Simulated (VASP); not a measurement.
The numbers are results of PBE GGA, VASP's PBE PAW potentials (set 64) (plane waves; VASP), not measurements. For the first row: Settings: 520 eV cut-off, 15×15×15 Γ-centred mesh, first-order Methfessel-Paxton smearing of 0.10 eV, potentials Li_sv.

```csv
system,energy (eV/atom)
Li (bcc),-1.9034
Li atom,-0.3004
```

The atom is spin-polarised in a large box without symmetry, with one unpaired electron; no zero-point energy is added.

The cohesive energy of Li is the energy of the free atom less that of the crystal per atom: -0.3004 − (-1.9034) = 1.603 eV/atom. Measured: 1.668 eV/atom at 0 K (as given by Gábor I. Csonka et al., Physical Review B (2009), arXiv:0903.4037; from 0 K enthalpies of formation; zero-point vibration energy (9/8 kB θD) added).

The compound is Li in the bcc structure.
